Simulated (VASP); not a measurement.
# Y2C (R-3m) in VASP: a series of runs

The runs below take Y2C through single point, with PBEsol.

All numbers are computed with VASP 6.6.1; they aren't measurements. Logs are shortened: lines on timing, memory, paths and dates and some standing lists are left out, and cuts for length are marked.

### Step 1. The cell of the first run

Symmetry: R-3m, No. 166, trigonal system. Conventional cell: a = 3.576 Å, b = 3.576 Å, c = 17.721 Å, α = 90.00°, β = 90.00°, γ = 120.00°. Within 3.2 Å of Y (site symmetry 3m) lie 3 C at 2.46 Å. Within 3.2 Å of C (site symmetry -3m) lie 6 Y at 2.46 Å.

### Step 2. Single point, PBEsol (21.80 Å³/atom)

INCAR reads:

```
  PREC = Accurate
  ENCUT = 520
  EDIFF = 1E-7
  ISMEAR = -1
  SIGMA = 0.05
  LREAL = F
  LASPH = T
  NELM = 80
  ALGO = Normal
  ISIF = 2
  LWAVE = F
  LCHARG = F
  GGA = PS
  NBANDS = 20
```

KPOINTS reads:

```
regular mesh
0
Gamma
  11 11 11
```

POSCAR reads:

```
Y2C
1.0
    1.7879240823      1.0322584502      5.9070711604
   -1.7879240823      1.0322584502      5.9070711604
    0.0000000000     -2.0645169004      5.9070711604
Y C
2 1
Direct
    0.2579300000      0.2579300000      0.2579300000
    0.7420700000      0.7420700000      0.7420700000
    0.0000000000      0.0000000000      0.0000000000
```

Potentials or basis: VASP PAW PBE potentials, release 64 (Y_sv, C).

On the command line:

```sh
cat potpaw_PBE.64/Y_sv/POTCAR potpaw_PBE.64/C/POTCAR > POTCAR
mpirun -np 1 vasp_std > vasp.out
```

OUTCAR:

```text
PREC = Accurate
   ENCUT = 520
   EDIFF = 1E-7
   ISMEAR = -1
   LREAL = F
   LASPH = T
   NELM = 80
   ISIF = 2
   GGA = PS

 ion  position               nearest neighbor table
   1  0.258  0.258  0.258-   3 2.46   3 2.46   3 2.46   2 3.38   2 3.38   2 3.38   2 3.84   2 3.84
                             2 3.84
   2  0.742  0.742  0.742-   3 2.46   3 2.46   3 2.46   1 3.38   1 3.38   1 3.38   1 3.84   1 3.84
                             1 3.84
   3  0.000  0.000  0.000-   2 2.46   1 2.46   2 2.46   2 2.46   1 2.46   1 2.46

  LATTYP: Found a trigonal (rhomboedric) cell.
 ALAT       =     6.2574531342
 COS(alpha) =     0.8367200222

  Lattice vectors:

 A1 = (   1.7879240823,   1.0322584502,   5.9070711604)
 A2 = (  -1.7879240823,   1.0322584502,   5.9070711604)
 A3 = (   0.0000000000,  -2.0645169004,   5.9070711604)

Analysis of symmetry for initial positions (statically):
=====================================================================
 Subroutine PRICEL returns:
 Original cell was already a primitive cell.

 Routine SETGRP: Setting up the symmetry group for a
 trigonal (rhombohedral) supercell.

 Subroutine GETGRP returns: Found 12 space group operations
 (whereof 12 operations were pure point group operations)
 out of a pool of 12 trial point group operations.

The static configuration has the point symmetry D_3d.

Analysis of symmetry for dynamics (positions and initial velocities):
=====================================================================
 Subroutine PRICEL returns:
 Original cell was already a primitive cell.

 Routine SETGRP: Setting up the symmetry group for a
 trigonal (rhombohedral) supercell.

 Subroutine GETGRP returns: Found 12 space group operations
 (whereof 12 operations were pure point group operations)
 out of a pool of 12 trial point group operations.

The dynamic configuration has the point symmetry D_3d.

 Subroutine INISYM returns: Found 12 space group operations
 (whereof 12 operations are pure point group operations),
 and found     1 'primitive' translations

----------------------------------------------------------------------------------------

                                     Primitive cell

  volume of cell :      65.4125

[... 84 lines left out ...]
   ISPIN  =      1    spin polarized calculation?
   LNONCOLLINEAR =      F non collinear calculations
   LSORBIT =      F    spin-orbit coupling
   LASPH  =      T    aspherical Exc in radial PAW
   ENCUT  =  520.0 eV  38.22 Ry    6.18 a.u.  11.63 11.63 11.63*2*pi/ulx,y,z
   NELM   =     80;   NELMIN=  2; NELMDL= -5     # of ELM steps
   EDIFF  = 0.1E-06   stopping-criterion for ELM
   LREAL  =      F    real-space projection
   EDIFFG = 0.1E-05   stopping-criterion for IOM
   NSW    =      0    number of steps for IOM
   IBRION =     -1    ionic relax: 0-MD 1-quasi-New 2-CG
   NFREE  =      0    steps in history (QN), initial steepest desc. (CG)
   ISIF   =      2    stress and relaxation
   ISYM   =      2    0-nonsym 1-usesym 2-fastsym
   POTIM  = 0.5000    time-step for ionic-motion
   TEBEG  =    0.0;   TEEND  =   0.0 temperature during run
   PSTRESS=    0.0 pullay stress
   NELECT =      26.0000    total number of electrons
   NUPDOWN=      -1.0000    fix difference up-down
   EMIN   =  10.00;   EMAX   =-10.00  energy-range for DOS
   EFERMI =   0.00;   METHOD = LEGACY
   ISMEAR =    -1;   SIGMA  =   0.05  broadening in eV -4-tet -1-fermi 0-gaus
   EFERMI_NEDOS =   21; number of points for ismear=-14 and -15
   IALGO  =     38    algorithm
   IMIX   =      4    mixing-type and parameters
     AMIX     =   0.40;   BMIX     =  1.00
     AMIX_MAG =   1.60;   BMIX_MAG =  1.00
  volume/ion in A,a.u.               =      21.80       147.14
  Fermi-wavevector in a.u.,A,eV,Ry     =   1.203683  2.274632 19.712853  1.448854
  Thomas-Fermi vector in A             =   2.339430
   LORBIT       =      0    0 simple, 1 ext, 2 COOP (PROOUT), +10 PAW based schemes
   GGA     = PS    functional components
   LHFCALC =     F    Hartree Fock is set to
   AEXX    =    0.0000 exact exchange contribution
   IVDW    =     0    specifies the selected vdW correction
   LEPSILON=     F    determine dielectric tensor
   LRPA    =     F    only Hartree local field effects (RPA)
 non-spin polarized calculation
  energy-cutoff  :      520.00
  volume of cell :       65.41
 maximum number of plane-waves:      1795
   NGX = 23   NGY = 23   NGZ = 23

 number of electron      26.0000001 magnetization

 Free energy of the ion-electron system (eV)
  ---------------------------------------------------
  ext. energy  EPLUGINS =         0.00000000
  ---------------------------------------------------
  free energy    TOTEN  =       -24.26426331 eV

  energy without entropy =      -24.23892430  energy(sigma->0) =      -24.25159380

 E-fermi :   3.3946     XC(G=0): -10.1557

 val. band max:        3.3896879885   @ k =   0.4545   0.4545   0.0909
 cond. band min:       3.3965025780   @ k =  -0.2727  -0.4545   0.1818
 fundamental gap:      0.0068145896
 Fermi energy:         3.3946378077

 k-point     1 :       0.0000    0.0000    0.0000
  band No.  band energies     occupation
      1     -38.3697      2.00000
      2     -38.2815      2.00000
      3     -18.8200      2.00000
      4     -18.2086      2.00000
      5     -18.2086      2.00000
      6     -18.1250      2.00000
[... 541 lines left out ...]
     19       8.3808      0.00000
     20       9.3340      0.00000

 [... further k-points ...]

------------------------ aborting loop because EDIFF is reached ----------------------------------------

  FORCE on cell =-STRESS in cart. coord.  units (eV):
  Direction    XX          YY          ZZ          XY          YZ          ZX
  --------------------------------------------------------------------------------------
  -------------------------------------------------------------------------------------
  Total       -0.1567247     -0.1567247      0.8475255      0.0000000     -0.0000000      0.0000000
  in kB       -3.8387248     -3.8387248     20.7588076      0.0000000     -0.0000000      0.0000000
  external PRESSURE =       4.3604527 kB  Pullay stress =       0.0000000 kB

 VOLUME and BASIS-vectors are now :
 -----------------------------------------------------------------------------
  energy-cutoff  :      520.00
  volume of cell :       65.41
      direct lattice vectors                 reciprocal lattice vectors
     1.787924082  1.032258450  5.907071160     0.279653932  0.161458273  0.056429544
    -1.787924082  1.032258450  5.907071160    -0.279653932  0.161458273  0.056429544
     0.000000000 -2.064516900  5.907071160     0.000000000 -0.322916546  0.056429544

 POSITION                                       TOTAL-FORCE (eV/Angst)
 -----------------------------------------------------------------------------------
      0.00000      0.00000      4.57083        -0.000000      0.000000      0.236789
      0.00000      0.00000     13.15038        -0.000000     -0.000000     -0.236789
      0.00000      0.00000      0.00000         0.000000      0.000000      0.000000
 -----------------------------------------------------------------------------------
    total drift:                                0.000000      0.000000     -0.000000

  FREE ENERGIE OF THE ION-ELECTRON SYSTEM (eV)
  ---------------------------------------------------
  free  energy   TOTEN  =       -24.2642633063 eV

  energy  without entropy=      -24.2389242998  energy(sigma->0) =      -24.25159380
```

stdout:

```text
POSCAR found type information on POSCAR Y C
 POSCAR found :  2 types and       3 ions
 scaLAPACK will be used
 -----------------------------------------------------------------------------
|                                                                             |
|                                                                             |
|     You enforced a specific xc type in the INCAR file but a different       |
|     I HOPE YOU KNOW WHAT YOU ARE DOING!                                     |
|                                                                             |
 -----------------------------------------------------------------------------

 LDA part: xc-table for (Slater+PW92), standard interpolation
 POSCAR, INCAR and KPOINTS ok, starting setup
 FFT: planning ... GRIDC
 FFT: planning ... GRID_SOFT
 FFT: planning ... GRID
 WAVECAR not read
 entering main loop
```

It took 6.4 min on 1 thread of Intel Xeon Platinum 8488C (Sapphire Rapids), shared host; peak memory 0.46 GiB.

What came out:

```yaml
Free_energy: -24.2643 eV
Pressure: 0.4 GPa
Largest_force: 0.237 eV/Å
Band_gap_on_the_k_mesh: zero (bands 13 and 14 overlap by 0.32 eV)
```

Forces in eV/Å, atoms in the order of the input:
```
Y    0.000  0.000  0.237
Y    0.000  0.000 -0.237
C    0.000  0.000  0.000
```

Stress tensor (GPa, compression positive):
```
-0.38  0.00  0.00
 0.00 -0.38  0.00
 0.00  0.00  2.08
```

Caveat: the PAW data sets were made with another functional, which shifts forces and pressure a little.

(Continued in part 2 of 2.)
